LDA places the two Raman lines of single-layer PtSe$_2$ within about $0.3\ \mathrm{cm^{-1}}$ of their measured positions, while PBE puts both about 6 % too low. The measurements come from "Fast Exciton Diffusion in Monolayer PtSe2" (2022, doi:10.1002/lpor.202100594), where Raman spectra served to characterise a film grown by chemical vapour deposition on sapphire. Optical contrast and the intensity ratio of the two lines both point to a single layer.

```
quantity, as the paper describes it  measured  unit  conditions        method                            source
Raman mode: Eg (in-plane)            181       cm⁻¹  room temperature  Raman spectroscopy, 532 nm laser  this paper
Raman mode: A1g (out-of-plane)       209       cm⁻¹  room temperature  Raman spectroscopy, 532 nm laser  this paper
```

The positions are quoted to whole wavenumbers, and the paper gives neither an uncertainty nor a calibration for them, so agreement to a fraction of a wavenumber means no more than agreement within the rounding. The $A_{1g}$ line has only about 0.07 of the $E_g$ intensity, so its position is probably the less certain.

**(a) Which vibrations of a free sheet correspond to these lines, and why might LDA, PBE and PBE+D3(BJ) place them differently?**

*Solution.* A 1T layer has a Pt plane between two Se planes. Its three atoms per cell give nine zone-centre modes: three translations and six optical modes. Pt sits at an inversion centre and stays at rest in the Raman-active modes. These are the doublet $E_g$, in which the Se planes slide against each other, and the single $A_{1g}$, in which they move apart and together. The paper takes its assignment from earlier reports. The calculation bears it out: there is one level of each symmetry, and $A_{1g}$ lies 27 to $28\ \mathrm{cm^{-1}}$ above $E_g$ at all three levels, against 28 measured.

A vibrational frequency follows from the curvature of the ground-state energy, so semilocal functionals are a natural start. LDA usually binds too strongly and gives short, stiff bonds; PBE tends to err the other way. The D3 term adds attraction, which in a single sheet can act only within the layer. Each run takes minutes on one core, so cost does not decide the choice.

```
quantity                                unit  measured  PBE+D3(BJ): value, miss  LDA: value, miss      PBE: value, miss
Eg in-plane Raman mode                  cm⁻¹  181       173.0, −8.0 (−4.4 %)     181.3, +0.3 (+0.2 %)  170.4, −10.6 (−5.9 %)
A1g out-of-plane Raman mode             cm⁻¹  209       201.2, −7.8 (−3.7 %)     208.8, −0.2 (−0.1 %)  197.1, −11.9 (−5.7 %)
CPU time of the runs behind the values  min             9.9 (EPYC 9R45)          9.3 (Xeon 6975P)      9 (EPYC 9R45)
```

**(b) How are the frequencies obtained and read, and what do they say about a third, weak feature near $230\ \mathrm{cm^{-1}}$?**

*Solution.* The program is VASP. The first step settles the atoms in a cell already relaxed at the same level. In the second, `IBRION = 6` displaces atoms by `POTIM = 0.015` Å, in both directions because `NFREE = 2`, and builds the force constants from the resulting forces. Zone-centre modes repeat in every cell, so three atoms suffice. The tight `EDIFF = 1E-8` keeps noise out of these small forces. This is the LDA run:

Input file:

```
=== INCAR.step1 ===
SYSTEM = PtSe2
ALGO = Normal ; EDIFF = 1E-8
EDIFFG = -0.002 ; ENCUT = 600
GGA = CA ; IBRION = 2
ISIF = 2 ; ISMEAR = 0
LASPH = .TRUE. ; LATTICE_CONSTRAINTS = .TRUE. .TRUE. .FALSE.
LCHARG = .FALSE. ; LREAL = .FALSE.
LWAVE = .FALSE. ; NELM = 80
NSW = 40 ; PREC = Accurate
SIGMA = 0.03
=== INCAR.step2 ===
SYSTEM = PtSe2
ALGO = Normal ; EDIFF = 1E-8
ENCUT = 600 ; GGA = CA
IBRION = 6 ; ISIF = 2
ISMEAR = 0 ; LASPH = .TRUE.
LATTICE_CONSTRAINTS = .TRUE. .TRUE. .FALSE. ; LCHARG = .FALSE.
LREAL = .FALSE. ; LWAVE = .FALSE.
NELM = 80 ; NFREE = 2
NSW = 1 ; POTIM = 0.015
PREC = Accurate ; SIGMA = 0.03
=== KPOINTS ===
k-points
0
G
  9 9 1
  0 0 0
=== POSCAR at the start ===
PtSe2
1.0
    3.6760280789      0.0000000000      0.0000000000
   -1.8380140395      3.1835336978      0.0000000000
    0.0000000000      0.0000000000     20.5310000000
  Se              Pt
     2     1
Direct
     0.6666666699999979    0.3333333300000021    0.4370135847021504
     0.3333333300000021    0.6666666699999979    0.5629864152978495
     0.0000000000000000    1.0000000000000000    0.5000000000000000
=== PAW datasets ===
Se Pt (LDA set)
[the cell comes from an earlier relaxation]
```

Launched with:

```
cp INCAR.step1 INCAR
mpirun -np 1 vasp_std > vasp.out
cp CONTCAR POSCAR
cp INCAR.step2 INCAR
mpirun -np 1 vasp_std > vasp.out
```

Printed output ([...] marks what is left out):

```
--- OSZICAR ---
[last line of the first step]
   1 F= -.16810277E+02 E0= -.16810277E+02  d E =-.168103E+02
--- OUTCAR ---
 Subroutine INISYM returns: Found 12 space group operations
 Found     12 irreducible k-points:
   k-points           NKPTS =     12   k-points in BZ     NKDIM =     12   number of bands    NBANDS=     15
[...]
   1 f  =    7.015266 THz    44.078218 2PiTHz  234.004094 cm-1    29.012797 meV
   2 f  =    6.899569 THz    43.351274 2PiTHz  230.144866 cm-1    28.534314 meV
   3 f  =    6.899569 THz    43.351274 2PiTHz  230.144865 cm-1    28.534314 meV
   4 f  =    6.259122 THz    39.327221 2PiTHz  208.781826 cm-1    25.885636 meV
   5 f  =    5.435953 THz    34.155099 2PiTHz  181.323871 cm-1    22.481285 meV
   6 f  =    5.435953 THz    34.155099 2PiTHz  181.323871 cm-1    22.481285 meV
   7 f/i=    0.000380 THz     0.002385 2PiTHz    0.012661 cm-1     0.001570 meV
   8 f/i=    0.000380 THz     0.002385 2PiTHz    0.012661 cm-1     0.001570 meV
   9 f/i=    0.000383 THz     0.002410 2PiTHz    0.012792 cm-1     0.001586 meV
```

Time: 9.3 min of wall time (9.3 min of CPU time) on 1 MPI rank of Intel Xeon 6975P-C (Granite Rapids), shared host; peak memory 0.51 GiB.

Lines 5 and 6 of the frequency list are $E_g$, and line 4 is $A_{1g}$. Lines 7 to 9 are the translations, which should be zero. The mark `f/i` denotes an imaginary frequency, but at about $0.01\ \mathrm{cm^{-1}}$ it is numerical noise, not an instability. The PBE run changes the functional, the datasets and the relaxed geometry:

The input, as changes against the previous one (- removed, + added):

```diff
-INCAR.step1: GGA = CA
+INCAR.step1: GGA = PE
-INCAR.step2: GGA = CA
+INCAR.step2: GGA = PE
-POSCAR: 3.67603 0.00000 0.00000
-POSCAR: -1.83801 3.18353 0.00000
+POSCAR: 3.74768 0.00000 0.00000
+POSCAR: -1.87384 3.24559 0.00000
-POSCAR: 0.66667 0.33333 0.43701
-POSCAR: 0.33333 0.66667 0.56299
-POSCAR: 0.00000 1.00000 0.50000
-PAW: Se Pt (LDA set)
+POSCAR: 0.66667 0.33333 0.43629
+POSCAR: 0.33333 0.66667 0.56371
+POSCAR: 0.00000 0.00000 0.50000
+PAW: Se Pt (PBE set)
```

Launched with:

```
cp INCAR.step1 INCAR
mpirun -np 1 vasp_std > vasp.out
cp CONTCAR POSCAR
cp INCAR.step2 INCAR
mpirun -np 1 vasp_std > vasp.out
```

Printed output ([...] marks what is left out):

```
--- OSZICAR ---
[last line of the first step]
   1 F= -.14296027E+02 E0= -.14296027E+02  d E =-.142960E+02
--- OUTCAR ---
 Subroutine INISYM returns: Found 12 space group operations
 Found     12 irreducible k-points:
   k-points           NKPTS =     12   k-points in BZ     NKDIM =     12   number of bands    NBANDS=     15
[...]
   1 f  =    6.682805 THz    41.989304 2PiTHz  222.914391 cm-1    27.637850 meV
   2 f  =    6.434459 THz    40.428897 2PiTHz  214.630443 cm-1    26.610771 meV
   3 f  =    6.434459 THz    40.428897 2PiTHz  214.630443 cm-1    26.610771 meV
   4 f  =    5.907937 THz    37.120662 2PiTHz  197.067560 cm-1    24.433252 meV
   5 f  =    5.107487 THz    32.091289 2PiTHz  170.367435 cm-1    21.122860 meV
   6 f  =    5.107487 THz    32.091288 2PiTHz  170.367434 cm-1    21.122860 meV
   7 f/i=    0.000513 THz     0.003223 2PiTHz    0.017112 cm-1     0.002122 meV
   8 f/i=    0.001097 THz     0.006892 2PiTHz    0.036590 cm-1     0.004537 meV
   9 f/i=    0.001097 THz     0.006892 2PiTHz    0.036590 cm-1     0.004537 meV
```

Time: 9.1 min of wall time (9 min of CPU time) on 1 MPI rank of AMD EPYC 9R45 (Zen 5), shared host; peak memory 0.52 GiB.

The paper identifies the weak feature as the longitudinal optical mode, following an earlier report. In an isolated sheet the longitudinal and transverse modes coincide at the zone centre, so the counterpart is the doublet on lines 2 and 3: $230.1\ \mathrm{cm^{-1}}$ in LDA and 214.6 in PBE. The out-of-plane mode on line 1, at 234.0 and 222.9, is a possible alternative. LDA is nearer on either reading, and PBE is low on both. This is weak evidence, however, because both modes are Raman-forbidden in a perfect layer and can appear only if something, perhaps defects or the substrate, breaks the symmetry.

**(c) Why does PBE miss, and is the LDA hit earned?**

*Solution.* The calculated frequencies are harmonic and contain neither temperature nor spin-orbit coupling. Thermal and zero-point motion typically lower optical modes by 1 to 3 %, here roughly 2 to $6\ \mathrm{cm^{-1}}$. A faultless harmonic calculation should therefore lie above the measured lines. This correction makes the PBE miss larger, and it suggests that LDA is itself a few wavenumbers too low, with the missing anharmonicity hiding the error. The allowance shifts all three levels alike, so their order stands: LDA is nearest, then PBE+D3(BJ), then PBE. Spin-orbit coupling should matter little for the force constants of a sheet with a gap, although Pt is heavy and these numbers do not test the point.

The relaxed in-plane cell lengths are 3.748 Å in PBE, 3.706 Å in PBE+D3(BJ) and 3.676 Å in LDA. The first contraction, a little over 1 %, comes with rises of roughly 2.7 in $E_g$ and $4.1\ \mathrm{cm^{-1}}$ in $A_{1g}$. The second is only 0.8 %, yet it comes with rises of 8.3 and 7.6. Cell length alone is therefore a poor guide. The Pt–Se bond follows the frequencies better: it is 2.53 Å in PBE, 2.52 Å in PBE+D3(BJ) and 2.49 Å in LDA. It hardly shortens in the first step because the PBE+D3(BJ) sheet is also thicker, with 2.65 Å between the Se planes against 2.62 Å in PBE and 2.59 Å in LDA. Much of the gap between LDA and PBE may thus come from the shorter LDA bonds, though no phonon run at a common geometry separates this from the functional and the datasets. The modest rises in the first step also speak against strain from the sapphire as the cure for PBE, since it would probably take a compression of several per cent.

An error in the wavenumber scale deserves a thought, because the PBE+D3(BJ) misses, −8.0 and −7.8, are almost equal. An offset of that size would be large for a Raman spectrometer, and the usual positions for thin PtSe$_2$, recalled as about 180 and $210\ \mathrm{cm^{-1}}$, give no hint of one.

The largest doubt concerns the true cell of the layer. The bulk crystal has an in-plane length of 3.73 Å (recalled), which would make the LDA sheet 1.4 % too short and the PBE sheet 0.5 % too long. A single layer may be shorter than the bulk, though. PBE+D3(BJ) shrinks it from 3.768 Å in the crystal to 3.706 Å, but that crystal is itself distorted: a database cell has 3.724 Å in the plane and 5.062 Å along the stacking, where PBE+D3(BJ) gives 3.768 and 4.820 Å. The computed contraction is therefore probably exaggerated. Relaxing the sheet with PBEsol and r2SCAN+rVV10 gives 3.701 and 3.689 Å, which favours a layer slightly shorter than the bulk and an LDA sheet less than 1 % too short, though calculation alone cannot settle it. If the real layer is close to the bulk length, LDA reaches the measured lines partly by compressing the sheet; if it is close to 3.68 Å, the LDA cell length is sound, though the LDA bond could still be too short: r2SCAN+rVV10, with nearly the same cell length, has a Pt–Se distance of 2.51 Å against 2.49 Å in LDA. A measured lattice length of the supported layer, followed by LDA phonons at that length, would show which is the case.
